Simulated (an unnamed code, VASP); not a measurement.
# Cu2O (Cuprite): VASP beside the unnamed code, part 2 of 2

Wanted: the spread between two codes on one cell, functional and k mesh. The cell is taken from a series of VASP runs on this material, whose earlier steps may have relaxed, scaled or displaced it; both programs get it as it stands.

VASP 6.6.1 and the unnamed code.

So far. Step 4 (Comparison): The walks stopped with -0.02 GPa left in the unnamed code and -0.04 GPa in VASP; each walk ends within a tolerance, so the volume difference is uncertain by about these residues over the bulk modulus, most in soft cells.

## (5) VASP: zone-centre phonons, PBE

Level of this step: PBE, no spin polarisation; plane waves and PAW (Cu, O) (VASP).

Second derivatives magnify differences that forces hide, and they need a tight electronic threshold.

Input file INCAR:

```
SYSTEM = Cu2O
PREC = Accurate
ENCUT = 520
EDIFF = 1E-08
NELM = 100
ISMEAR = 0
SIGMA = 0.05
LREAL = .FALSE.
ALGO = Normal
GGA = PE
NBANDS = 34
LASPH = .TRUE.
LORBIT = 11
LWAVE = .FALSE.
LCHARG = .FALSE.
KPAR = 4
IBRION = 8
ISIF = 2
```

Input file POSCAR:

```
Cu2O
1.0
    4.3078385414      0.0000000000      0.0000000000
    0.0000000000      4.3078385414      0.0000000000
    0.0000000000      0.0000000000      4.3078385414
Cu O
4 2
Direct
    0.2500000000      0.2500000000      0.2500000000
    0.2500000000      0.7500000000      0.7500000000
    0.7500000000      0.7500000000      0.2500000000
    0.7500000000      0.2500000000      0.7500000000
    0.0000000000      0.0000000000      0.0000000000
    0.5000000000      0.5000000000      0.5000000000
```

Input file KPOINTS:

```
Automatic mesh
0
Gamma
5 5 5
0 0 0
```

The projector-augmented-wave data sets are Cu and O (PBE family, release 64).

The run is started by

```sh
mpirun -np 4 vasp_std
```

Numbers of over 12 decimals in the logs are rounded to 6 here.

Output:

```text
[... set-up lines as in an earlier step ...]
 entering main loop
       N       E                     dE             d eps       ncg     rms          rms(c)
[... 13 cycles as in an earlier step ...]
DAV:  14    -0.272866902729E+02    0.88210E-06   -0.10321E-05   802   0.686E-02    0.264E-03
DAV:  15    -0.272866902272E+02    0.45617E-07   -0.16514E-06   982   0.199E-02    0.156E-03
DAV:  16    -0.272866902045E+02    0.22742E-07   -0.23571E-07   952   0.528E-03    0.252E-04
DAV:  17    -0.272866902282E+02   -0.23734E-07   -0.89036E-09   448   0.116E-03    0.198E-04
DAV:  18    -0.272866902371E+02   -0.88658E-08   -0.86639E-09   394   0.159E-03
   1 F= -.27286690E+02 E0= -.27286690E+02  d E =-.928692E-12
 Linear response reoptimize wavefunctions to high precision
DAV:   1    -0.272866902381E+02   -0.10159E-08   -0.19371E-09   400   0.467E-04
DAV:   2    -0.272866902381E+02    0.10004E-10   -0.84635E-10   394   0.299E-04
 Linear response DOF=           2
 Linear response progress:
  Degree of freedom:   1/  2
       N       E                     dE             d eps       ncg     rms          rms(c)
[...]
RMM:  15    -0.243727450816E+00    0.14915E-07    0.10602E-08  4387   0.150E-04    0.508E-06
RMM:  16    -0.243727416294E+00    0.34522E-07   -0.14392E-08  5035   0.147E-04    0.911E-07
RMM:  17    -0.243727420549E+00   -0.42546E-08    0.16470E-09  5170   0.142E-04    0.115E-06
 first order change of Fermi-energy  -0.12011E-03
 force on displaced ion       1 direction 1 :  -8.771  -7.139  -7.139
 Linear response progress:
  Degree of freedom:   2/  2
       N       E                     dE             d eps       ncg     rms          rms(c)
RMM:   1    -0.370818731622E+00   -0.37082E+00    0.49426E-01  3929   0.468E+00
RMM:   2    -0.364341232291E+00    0.64775E-02   -0.20495E-02  2100   0.168E+00    0.142E-01
RMM:   3    -0.366469562336E+00   -0.21283E-02   -0.83347E-03  2519   0.586E-01    0.747E-02
RMM:   4    -0.367012586926E+00   -0.54302E-03   -0.10021E-03  2264   0.332E-01    0.835E-02
[...]
RMM:  16    -0.367794070596E+00    0.48828E-07   -0.52263E-08  3382   0.204E-04    0.318E-06
RMM:  17    -0.367794112597E+00   -0.42001E-07   -0.45357E-08  3393   0.198E-04    0.361E-07
RMM:  18    -0.367794115531E+00   -0.29342E-08   -0.47033E-08  3582   0.195E-04    0.410E-07
 first order change of Fermi-energy   0.67163E-04
 force on displaced ion       5 direction 1 : -15.792  -0.000  -0.000
 Linear response finished
```

From OUTCAR (step 5):

```text
  Total        0.0165791      0.0165791      0.0165791     -0.0000000     -0.0000000      0.0000000
  in kB        0.3322719      0.3322719      0.3322719     -0.0000000     -0.0000000      0.0000000
  external PRESSURE =       0.3322719 kB  Pullay stress =       0.0000000 kB

 POSITION                                       TOTAL-FORCE (eV/Angst)
 -----------------------------------------------------------------------------------
      1.07696      1.07696      1.07696         0.000000     -0.000000     -0.000000
      1.07696      3.23088      3.23088        -0.000000     -0.000000      0.000000
      3.23088      3.23088      1.07696         0.000000      0.000000      0.000000
      3.23088      1.07696      3.23088        -0.000000      0.000000      0.000000
      0.00000      0.00000      0.00000         0.000000     -0.000000     -0.000000
      2.15392      2.15392      2.15392         0.000000     -0.000000     -0.000000
 -----------------------------------------------------------------------------------
    total drift:                               -0.000000      0.000000      0.000000

[... 2 parts as in an earlier step ...]
```

## (6) the unnamed code: zone-centre phonons, PBE

The same cell, functional and mesh now go to the unnamed code, which takes its cutoff from its data sets.

The cell is taken from a series of VASP runs on this material, whose earlier steps may have relaxed, scaled or displaced it; both programs get it as it stands.

Input file input.yaml:

```yaml
crystal:
  lattice:
    - [4.3078385414, 0.0, 0.0]
    - [0.0, 4.3078385414, 0.0]
    - [0.0, 0.0, 4.3078385414]
  atoms:
    - { symbol: Cu, position: [0.25, 0.25, 0.25] }
    - { symbol: Cu, position: [0.25, 0.75, 0.75] }
    - { symbol: Cu, position: [0.75, 0.75, 0.25] }
    - { symbol: Cu, position: [0.75, 0.25, 0.75] }
    - { symbol: O, position: [0.0, 0.0, 0.0] }
    - { symbol: O, position: [0.5, 0.5, 0.5] }
hamiltonian:
  xc: pbe
  pseudopotentials: { kind: paw }
kpoints:
  mp_grid: { grid: [5, 5, 5] }
scf:
  occupations: { method: fixed }
phonons:
  method: dfpt
  qpoints: [[0, 0, 0]]
```

The run is started by

```sh
dft run input.yaml --threads 4 --pin off --max-ram 9216MiB --backend cpu --events-out ev --progress --plain --runs-dir out
```

Output:

```text
[...]
Crystal: 6 atoms, lattice volume = 79.943 Å³
Basis set: ecut = 420 eV, 1551 PW (Γ), exchange–correlation on 60×60×60 points (8 copies of the dense FFT grid, shifted against one another)
Bands: 53, of which v1, the nominal top of the filled ones, is band 44 counted from 1 (43 counted from 0)
Symmetry: 48 space group operations
k-points: 39 of 125 (irreducible under 2 space group operations, time reversal used)
[...]
non-analytic LO–TO correction: not included (Born effective charges unavailable; polar crystals: no LO–TO splitting at Γ)
--- Phonons (arbitrary-q DFPT): 1 explicit q-point ---
  q = [0, 0, 0] (of the zone-centre solve; hermiticity 4.77e-7, symmetrization 1.22e-7): -0.00 0.00 0.00 71.68 71.68 71.68 85.53 85.53 146.32 146.32 146.32 332.72 490.64 490.64 490.64 601.16 601.16 601.16
  sum rule: each row above includes the acoustic sum rule's correction from the zone centre's row sums; it moved no ω² by more than (0.30 cm⁻¹)²
[key lines of the parts left out:]
SCF converged after 11 iterations
Free energy (F): -27632.987638 eV
Fermi energy:    10.424315 eV
```

Run time: 18 s. Hardware: 4 threads of Arm Neoverse V1, shared host; peak memory 0.83 GiB; 67 s of CPU time.

## (7) Side by side

Both answers:

```csv
quantity,unnamed code,VASP,difference
optical mode 1 to 3 (cm⁻¹),71.7,69.1,+3.74 %
optical mode 4 to 5 (cm⁻¹),85.5,83.3,+2.68 %
optical mode 6 to 8 (cm⁻¹),146.3,143.9,+1.65 %
optical mode 9 (cm⁻¹),332.7,338.3,-1.66 %
optical mode 10 to 12 (cm⁻¹),490.6,497.0,-1.29 %
optical mode 13 to 15 (cm⁻¹),601.2,609.6,-1.38 %
```

Modes are paired by rising frequency and degeneracy, not by their patterns, so a pair may still set unlike modes beside each other.

## (8) Outcome

```json
{"difference in volume (relaxation of cell and atoms, PBE)": "-0.61 %", "r.m.s. difference of the optical zone-centre modes, each program's sorted by frequency (zone-centre phonons, PBE)": "5.3 cm⁻¹", "difference in optical mode 1 to 3 (zone-centre phonons, PBE)": "+3.7 %"}
```

The difference in volume is -0.61 % (relaxation of cell and atoms, PBE), within the 1.2 % picked in this series as the mark of a large difference, as far as the stopping tolerances let one tell. Among the rows given in per cent, the largest difference of the zone-centre phonons, PBE pair is in optical mode 1 to 3, +3.7 %. 1 further run of this series is not shown here. Such differences can come from data sets, numerical settings and the points named under the comparisons, not from the functional's error against experiment.

[Lines on the potential files, build, host, timing and source positions are cut from VASP's logs without a mark.]

[Logs are printed without paths, hosts, clocks, repeated set-up lines and the standing remarks that a program may print on its own settings, such as how far it seeks lower states.]

[Hosts, paths, dates, database ids (printed as entryN), source tags and the programs' standing remarks are cut or masked in the printed files.]
